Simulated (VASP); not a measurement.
## Lattice of LuSb, functional by functional

Which functional gives which lattice for LuSb? The starting structure is a computed structure from the Materials Project.

Calculated with VASP 6.6.1; Kohn-Sham DFT with plane waves and PAW; PBEsol, LDA, PBE, PBEsol + D3(BJ), r2SCAN, r2SCAN + rVV10, optB86b-vdW and RPBE.

## 1. Set-up

It takes space group Fm-3m (No. 225, cubic). The conventional cell has a = 6.079 Å, b = 6.079 Å, c = 6.079 Å, α = 90.00°, β = 90.00°, γ = 90.00°. Nearest to Lu lie 6 Sb at 3.04 Å. Nearest to Sb lie 6 Lu at 3.04 Å. Farther neighbours are not listed.

As a file:

```
Lu Sb
1.0
     0.00000    3.03933    3.03933
     3.03933    0.00000    3.03933
     3.03933    3.03933    0.00000
Lu Sb
1 1
Direct
  0.00000 0.00000 0.00000
  0.50000 0.50000 0.50000
```

## 2. Relaxation with PBEsol

PBEsol restores the gradient expansion of exchange and is tuned for the cells of solids. This run starts from the cell of an earlier relaxation, which isn't shown; the restart sets up the plane waves anew.

INCAR

```
SYSTEM = LuSb
PREC = Accurate
ENCUT = 450
EDIFF = 1E-06
NELM = 100
ISMEAR = 1
SIGMA = 0.1
LREAL = .FALSE.
ALGO = Normal
GGA = PS
NBANDS = 13
LORBIT = 11
LWAVE = .FALSE.
LCHARG = .FALSE.
KPAR = 2
IBRION = 2
NSW = 50
ISIF = 3
EDIFFG = -0.01
```

POSCAR

```
LuSb
1.0
    0.0000000000      3.0033798814      3.0033798814
    3.0033798814      0.0000000000      3.0033798814
    3.0033798814      3.0033798814      0.0000000000
Lu Sb
1 1
Direct
    0.0000000000      0.0000000000      0.0000000000
    0.5000000000      0.5000000000      0.5000000000
```

KPOINTS

```
Automatic mesh
0
Gamma
8 8 8
0 0 0
```

Potentials, in the order of the species: Lu_3 and Sb (PBE family, release 64).

On the command line:

```sh
mpirun -np 2 vasp_std
```

Log:

```text
[banner, memory and clock lines left out]
running    2 mpi-ranks, on    1 nodes
 distrk:  each k-point on    1 cores,    2 groups
 distr:  one band on    1 cores,    1 groups

 POSCAR found type information on POSCAR LuSb
 POSCAR found :  2 types and       2 ions
|                                                                             |
|               ----> ADVICE to this user running VASP <----                  |
|                                                                             |
|     You enforced a specific xc type in the INCAR file but a different       |
|     [... a line on the potential file left out ...]
|     I HOPE YOU KNOW WHAT YOU ARE DOING!                                     |
|                                                                             |

 LDA part: xc-table for (Slater+PW92), standard interpolation
 POSCAR, INCAR and KPOINTS ok, starting setup
 FFT: planning ... GRIDC
 FFT: planning ... GRID_SOFT
 FFT: planning ... GRID
 WAVECAR not read
 entering main loop
       N       E                     dE             d eps       ncg     rms          rms(c)
DAV:   1     0.347653777396E+02    0.34765E+02   -0.58252E+03  1136   0.965E+02
DAV:   2    -0.101609981457E+02   -0.44926E+02   -0.42764E+02  1300   0.361E+02
DAV:   3    -0.116685604299E+02   -0.15076E+01   -0.14889E+01  1022   0.441E+01
DAV:   4    -0.116808793051E+02   -0.12319E-01   -0.12201E-01  1365   0.306E+00
DAV:   5    -0.116810323697E+02   -0.15306E-03   -0.15304E-03   961   0.291E-01    0.205E+01
DAV:   6    -0.115195963263E+02    0.16144E+00   -0.27568E-01  1298   0.742E+00    0.128E+01
DAV:   7    -0.115289060424E+02   -0.93097E-02   -0.19608E-01  1291   0.698E+00    0.104E+00
DAV:   8    -0.115196143908E+02    0.92917E-02   -0.42343E-02  1328   0.275E+00    0.138E-01
DAV:   9    -0.115196546046E+02   -0.40214E-04   -0.12953E-03  1154   0.306E-01    0.972E-02
DAV:  10    -0.115196568610E+02   -0.22564E-05   -0.11358E-04  1310   0.825E-02    0.722E-02
DAV:  11    -0.115196524104E+02    0.44506E-05   -0.22907E-05  1348   0.661E-02    0.400E-03
DAV:  12    -0.115196524463E+02   -0.35946E-07   -0.74084E-07   467   0.695E-03
   1 F= -.11519652E+02 E0= -.11519579E+02  d E =-.115197E+02
 curvature:   0.00 expect dE= 0.000E+00 dE for cont linesearch  0.000E+00
 trial: gam= 0.00000 g(F)=  0.348E-61 g(S)=  0.224E-06 ort = 0.000E+00 (trialstep = 0.100E+01)
 search vector abs. value=  0.224E-06
 reached required accuracy - stopping structural energy minimisation
```

Run time: 13 s. Hardware: 2 MPI ranks of AMD EPYC 7R43, shared host; peak memory 0.27 GiB; 24 s of CPU time.

The logs omit lines about the potential files and the build; timing stands in the text.

OUTCAR, selected parts (step 2):

```text
ion  position               nearest neighbor table
   1  0.000  0.000  0.000-   2 3.00   2 3.00   2 3.00   2 3.00   2 3.00   2 3.00
   2  0.500  0.500  0.500-   1 3.00   1 3.00   1 3.00   1 3.00   1 3.00   1 3.00

  LATTYP: Found a face centered cubic cell.
 ALAT       =     6.0067597628

 Subroutine GETGRP returns: Found 48 space group operations
 (whereof 48 operations were pure point group operations)

The static configuration has the point symmetry O_h .

 Found     29 irreducible k-points:

   k-points           NKPTS =     29   k-points in BZ     NKDIM =     29   number of bands    NBANDS=     13

   dimension x,y,z NGX =    30 NGY =   30 NGZ =   30
   dimension x,y,z NGXF=    60 NGYF=   60 NGZF=   60

   ENCUT  =  450.0 eV  33.07 Ry    5.75 a.u.   7.35  7.35  7.35*2*pi/ulx,y,z

   NELECT =      14.0000    total number of electrons

 k-points in reciprocal lattice and weights: Automatic mesh
   0.00000000  0.00000000  0.00000000       0.002
   0.12500000  0.00000000  0.00000000       0.016
   0.25000000  0.00000000  0.00000000       0.016
   0.37500000  0.00000000  0.00000000       0.016
   0.50000000  0.00000000  0.00000000       0.008
   0.12500000  0.12500000  0.00000000       0.012
   0.25000000  0.12500000  0.00000000       0.047
   0.37500000  0.12500000  0.00000000       0.047
   0.50000000  0.12500000  0.00000000       0.047
[...]
-0.37500000  0.50000000  0.12500000       0.023
  -0.25000000  0.50000000  0.25000000       0.012

 average (electrostatic) potential at core
       1 -30.1747       2 -86.0736

 E-fermi :   5.3258

 k-point     1 :       0.0000    0.0000    0.0000
  band No.  band energies     occupation
      1     -21.6937      2.00000
      2     -21.6937      2.00000
      3     -21.6937      2.00000
      4      -5.2048      2.00000
      5       6.2192     -0.00000
      6       6.2192     -0.00000
      7       6.2192     -0.00000
      8       6.5403     -0.00000
      9       6.5403     -0.00000
    ...

 k-point     2 :       0.1250    0.0000    0.0000
  band No.  band energies     occupation
    ...
      3     -21.6942      2.00000
      4      -5.0116      2.00000
      5       4.5817      2.00000
      6       5.2530      1.93859
      7       5.2530      1.93859
      8       6.8488     -0.00000
      9       6.8488     -0.00000
     10       7.0327     -0.00000
     11       8.4802      0.00000
     12       8.4802      0.00000
    ...

 k-point     3 :       0.2500    0.0000    0.0000
  band No.  band energies     occupation
    ...
      3     -21.6953      2.00000
      4      -4.4706      2.00000
      5       2.6341      2.00000
      6       4.2846      2.00000
      7       4.2846      2.00000
      8       7.2242     -0.00000
      9       7.4096      0.00000
     10       7.4096      0.00000
     11      10.2049      0.00000
     12      10.2049      0.00000
    ...

  Total       -0.0017596     -0.0017596     -0.0017596      0.0000000      0.0000000     -0.0000000
  in kB       -0.0520318     -0.0520318     -0.0520318      0.0000000      0.0000000     -0.0000000
  external PRESSURE =      -0.0520318 kB  Pullay stress =       0.0000000 kB

  energy-cutoff  :      450.00
  volume of cell :       54.18
      direct lattice vectors                 reciprocal lattice vectors
     0.000000000  3.003379881  3.003379881    -0.166479107  0.166479107  0.166479107
     3.003379881  0.000000000  3.003379881     0.166479107 -0.166479107  0.166479107
     3.003379881  3.003379881  0.000000000     0.166479107  0.166479107 -0.166479107

 POSITION                                       TOTAL-FORCE (eV/Angst)
 -----------------------------------------------------------------------------------
      0.00000      0.00000      0.00000        -0.000000      0.000000     -0.000000
      3.00338      3.00338      3.00338         0.000000     -0.000000      0.000000
 -----------------------------------------------------------------------------------
    total drift:                               -0.000000      0.000000      0.000000

  FREE ENERGIE OF THE ION-ELECTRON SYSTEM (eV)
  ---------------------------------------------------
  free  energy   TOTEN  =       -11.5196524463 eV

  energy  without entropy=      -11.5194306781  energy(sigma->0) =      -11.51957852

 reached required accuracy - stopping structural energy minimisation

 total charge
# of ion       s       p       d       tot
------------------------------------------
    1        0.345   6.514   0.994   7.853
    2        1.113   1.481   0.016   2.610
--------------------------------------------------
tot          1.458   7.995   1.010  10.463

[... 3 further parts left out ...]
```

The data set Lu_3 holds the 4f electrons frozen in the core, so no f bands or f moments appear. The run shows no gap at this level; if that holds and bands cross the Fermi level widely, this k-mesh is coarse for it. The PAW data sets were made with PBE, which is usual practice but a small mismatch for other functionals. The run keeps the 48 symmetry operations of its start, so it cannot find a distortion of lower symmetry.

With PBEsol the relaxed cell holds 27.091 Å³ an atom, -3.51 % against the starting cell, with a = 6.007 Å.

## 3. Relaxation with LDA

LDA, the lowest rung, knows the local density alone. This run starts from the cell of an earlier relaxation, which isn't shown; the restart sets up the plane waves anew.

INCAR: that of step 2 with these lines changed.

```diff
@@ -9,3 +9,3 @@
 ALGO = Normal
-GGA = PS
+GGA = CA
 NBANDS = 13
```

POSCAR

```
LuSb
1.0
    0.0000000000      2.9753935498      2.9753935498
    2.9753935498      0.0000000000      2.9753935498
    2.9753935498      2.9753935498      0.0000000000
Lu Sb
1 1
Direct
    0.0000000000      0.0000000000      0.0000000000
    0.5000000000      0.5000000000      0.5000000000
```

KPOINTS is that of step 2.

On the command line:

```sh
mpirun -np 2 vasp_std
```

Log:

```text
[banner, memory and clock lines left out]
running    2 mpi-ranks, on    1 nodes
[...]
[... a notice as in an earlier step ...]

 LDA part: xc-table for (Slater(with rela. corr.)+CA(PZ))
 , standard interpolation
 POSCAR, INCAR and KPOINTS ok, starting setup
[...]
entering main loop
       N       E                     dE             d eps       ncg     rms          rms(c)
DAV:   1     0.363641088004E+02    0.36364E+02   -0.59154E+03  1156   0.979E+02
DAV:   2    -0.106179554808E+02   -0.46982E+02   -0.44075E+02  1295   0.378E+02
DAV:   3    -0.122130853101E+02   -0.15951E+01   -0.15783E+01  1059   0.454E+01
DAV:   4    -0.122271126629E+02   -0.14027E-01   -0.13980E-01  1328   0.332E+00
[...]
DAV:  10    -0.120467909773E+02    0.24077E-05   -0.13922E-04  1242   0.807E-02    0.803E-02
DAV:  11    -0.120467855507E+02    0.54267E-05   -0.20813E-05  1315   0.662E-02    0.146E-02
DAV:  12    -0.120467855858E+02   -0.35089E-07   -0.55293E-07   452   0.860E-03
   1 F= -.12046786E+02 E0= -.12046786E+02  d E =-.120468E+02
[...]
reached required accuracy - stopping structural energy minimisation
```

Wall time 11 s (2 MPI ranks); peak memory 0.25 GiB; 21 s of CPU time.

Parts of OUTCAR (step 3):

```text
  Total       -0.0041825     -0.0041825     -0.0041825      0.0000000      0.0000000     -0.0000000
  in kB       -0.1271999     -0.1271999     -0.1271999      0.0000000      0.0000000     -0.0000000
  external PRESSURE =      -0.1271999 kB  Pullay stress =       0.0000000 kB

 POSITION                                       TOTAL-FORCE (eV/Angst)
 -----------------------------------------------------------------------------------
      0.00000      0.00000      0.00000        -0.000000      0.000000     -0.000000
      2.97539      2.97539      2.97539         0.000000     -0.000000      0.000000
 -----------------------------------------------------------------------------------
    total drift:                               -0.000000      0.000000      0.000000

  FREE ENERGIE OF THE ION-ELECTRON SYSTEM (eV)
  ---------------------------------------------------
  free  energy   TOTEN  =       -12.0467855858 eV

  energy  without entropy=      -12.0467854601  energy(sigma->0) =      -12.04678554

[... 2 parts as in an earlier step ...]

[... 2 further parts left out ...]
[key lines of the parts left out:]
E-fermi :   5.4096
```

With LDA the relaxed cell holds 26.341 Å³ an atom, -6.18 % against the starting cell, with a = 5.951 Å. That is -2.77 % from PBEsol.

## 4. Relaxation with PBE

PBE, the usual starting point, adds the gradient of the density.

INCAR: that of step 3 with these lines changed.

```diff
@@ -9,3 +9,3 @@
 ALGO = Normal
-GGA = CA
+GGA = PE
 NBANDS = 13
```

POSCAR

```
LuSb
1.0
    0.0000000000      3.0393308489      3.0393308489
    3.0393308489      0.0000000000      3.0393308489
    3.0393308489      3.0393308489      0.0000000000
Lu Sb
1 1
Direct
    0.0000000000      0.0000000000      0.0000000000
    0.5000000000      0.5000000000      0.5000000000
```

KPOINTS is that of step 3.

On the command line:

```sh
mpirun -np 2 vasp_std
```

Log:

```text
[banner, memory and clock lines left out]
running    2 mpi-ranks, on    1 nodes
[...]
LDA part: xc-table for (Slater+PW92), standard interpolation
 POSCAR, INCAR and KPOINTS ok, starting setup
[...]
entering main loop
       N       E                     dE             d eps       ncg     rms          rms(c)
DAV:   1     0.362156063836E+02    0.36216E+02   -0.57531E+03  1146   0.952E+02
DAV:   2    -0.916410616370E+01   -0.45380E+02   -0.42977E+02  1284   0.377E+02
DAV:   3    -0.107800879427E+02   -0.16160E+01   -0.16006E+01  1021   0.441E+01
DAV:   4    -0.107938047168E+02   -0.13717E-01   -0.13666E-01  1322   0.335E+00
[...]
DAV:  10    -0.106178618916E+02   -0.24877E-04   -0.10177E-04  1260   0.849E-02    0.445E-02
DAV:  11    -0.106178623721E+02   -0.48048E-06   -0.23418E-05  1335   0.612E-02    0.155E-02
DAV:  12    -0.106178615331E+02    0.83901E-06   -0.43386E-07   412   0.134E-02
   1 F= -.10617862E+02 E0= -.10617659E+02  d E =-.106179E+02
[...]
DAV:   3    -0.106183593267E+02    0.24573E-02   -0.48162E-03  1206   0.141E+00    0.127E-01
DAV:   4    -0.106183594719E+02   -0.14521E-06   -0.14075E-04  1098   0.978E-02    0.882E-02
DAV:   5    -0.106183511378E+02    0.83341E-05   -0.38190E-05  1140   0.482E-02    0.791E-03
DAV:   6    -0.106183506130E+02    0.52482E-06   -0.18447E-06   656   0.292E-02
   2 F= -.10618351E+02 E0= -.10618147E+02  d E =-.489080E-03
 trial-energy change:   -0.000489  1 .order   -0.000532   -0.002762    0.001699
 step:   0.6055(harm=  0.6192)  dis= 0.00000  next Energy=   -10.618688 (dE=-0.827E-03)
[...]
N       E                     dE             d eps       ncg     rms          rms(c)
DAV:   1    -0.106197722582E+02   -0.14211E-02   -0.31251E-02   754   0.516E+00    0.227E-01
DAV:   2    -0.106190694747E+02    0.70278E-03   -0.14915E-03  1268   0.582E-01    0.124E-01
DAV:   3    -0.106186916545E+02    0.37782E-03   -0.74450E-04  1206   0.554E-01    0.505E-02
DAV:   4    -0.106186930028E+02   -0.13483E-05   -0.21389E-05  1098   0.383E-02    0.352E-02
DAV:   5    -0.106186937526E+02   -0.74977E-06   -0.58676E-06  1061   0.186E-02
   3 F= -.10618694E+02 E0= -.10618489E+02  d E =-.832220E-03
[...]
reached required accuracy - stopping structural energy minimisation
```

Run time: 24 s. Hardware: 2 MPI ranks; peak memory 0.3 GiB; 46 s of CPU time.

Parts of OUTCAR (step 4):

```text
  Total       -0.0008932     -0.0008932     -0.0008932      0.0000000      0.0000000      0.0000000
  in kB       -0.0252689     -0.0252689     -0.0252689      0.0000000      0.0000000      0.0000000
  external PRESSURE =      -0.0252689 kB  Pullay stress =       0.0000000 kB

 POSITION                                       TOTAL-FORCE (eV/Angst)
 -----------------------------------------------------------------------------------
      0.00000      0.00000      0.00000         0.000000     -0.000000     -0.000000
      3.04800      3.04800      3.04800        -0.000000      0.000000      0.000000
 -----------------------------------------------------------------------------------
    total drift:                               -0.000000      0.000000      0.000000

  FREE ENERGIE OF THE ION-ELECTRON SYSTEM (eV)
  ---------------------------------------------------
  free  energy   TOTEN  =       -10.6186937526 eV

  energy  without entropy=      -10.6180794574  energy(sigma->0) =      -10.61848899

[... 2 parts as in an earlier step ...]

[... 2 further parts left out ...]
[key lines of the parts left out:]
E-fermi :   5.1010
```

With PBE the relaxed cell holds 28.317 Å³ an atom, +0.86 % against the starting cell, with a = 6.096 Å. That is +4.52 % from PBEsol.

## 5. Relaxation with PBEsol + D3(BJ)

D3 with Becke-Johnson damping keeps a finite attraction at short range. This run starts from the cell of an earlier relaxation, which isn't shown; the restart sets up the plane waves anew.

INCAR: that of step 4 with these lines changed.

```diff
@@ -9,3 +9,4 @@
 ALGO = Normal
-GGA = PE
+GGA = PS
+IVDW = 12
 NBANDS = 13
```

POSCAR

```
LuSb
1.0
    0.0000000000      2.9628232371      2.9628232371
    2.9628232371      0.0000000000      2.9628232371
    2.9628232371      2.9628232371      0.0000000000
Lu Sb
1 1
Direct
    0.0000000000      0.0000000000      0.0000000000
    0.5000000000      0.5000000000      0.5000000000
```

KPOINTS is that of step 4.

On the command line:

```sh
mpirun -np 2 vasp_std
```

Log:

```text
[banner, memory and clock lines left out]
running    2 mpi-ranks, on    1 nodes
[...]
[... a notice as in an earlier step ...]

 LDA part: xc-table for (Slater+PW92), standard interpolation
 POSCAR, INCAR and KPOINTS ok, starting setup
[...]
entering main loop
       N       E                     dE             d eps       ncg     rms          rms(c)
DAV:   1     0.343861059252E+02    0.34386E+02   -0.57147E+03  1136   0.963E+02
DAV:   2    -0.101429516351E+02   -0.44529E+02   -0.41986E+02  1284   0.394E+02
DAV:   3    -0.116189824440E+02   -0.14760E+01   -0.14682E+01  1056   0.445E+01
DAV:   4    -0.116308277937E+02   -0.11845E-01   -0.11801E-01  1294   0.306E+00
[...]
DAV:  10    -0.114995522342E+02    0.30376E-05   -0.17677E-04  1281   0.103E-01    0.956E-02
DAV:  11    -0.114995471681E+02    0.50660E-05   -0.24470E-05  1340   0.685E-02    0.168E-02
DAV:  12    -0.114995473910E+02   -0.22288E-06   -0.64859E-07   467   0.764E-03
   1 F= -.12469988E+02 E0= -.12469936E+02  d E =-.124700E+02
[...]
reached required accuracy - stopping structural energy minimisation
```

The job ended after 14 s (2 MPI ranks; peak memory 0.3 GiB).

From OUTCAR (step 5):

```text
 Edisp (eV)   -0.97044

  Total      -0.00306    -0.00306    -0.00306    -0.00000     0.00000    -0.00000
  in kB      -0.09416    -0.09416    -0.09416    -0.00000     0.00000    -0.00000
  external pressure =       -0.09 kB  Pullay stress =        0.00 kB

 POSITION                                       TOTAL-FORCE (eV/Angst)
 -----------------------------------------------------------------------------------
      0.00000      0.00000      0.00000         0.000000      0.000000     -0.000000
      2.96282      2.96282      2.96282         0.000000      0.000000      0.000000
 -----------------------------------------------------------------------------------
    total drift:                               -0.000000      0.000000      0.000000

  FREE ENERGIE OF THE ION-ELECTRON SYSTEM (eV)
  ---------------------------------------------------
  free  energy   TOTEN  =       -12.4699876628 eV

  energy  without entropy=      -12.4698338587  energy(sigma->0) =      -12.46993639

[... 2 parts as in an earlier step ...]

[... 2 further parts left out ...]
[key lines of the parts left out:]
E-fermi :   5.6732
```

With PBEsol + D3(BJ) the relaxed cell holds 26.009 Å³ an atom, -7.36 % against the starting cell, with a = 5.926 Å. That is -4.00 % from PBEsol.

[end of part 1 of 2]

[Lines on the potential files, build, host, timing and source positions are cut from VASP's logs without a mark.]

[Logs are printed without paths, hosts, clocks, repeated set-up lines and the standing remarks that a program may print on its own settings, such as how far it seeks lower states.]

[Hosts, paths, dates, database ids (printed as entryN), source tags and the programs' standing remarks are cut or masked in the printed files.]
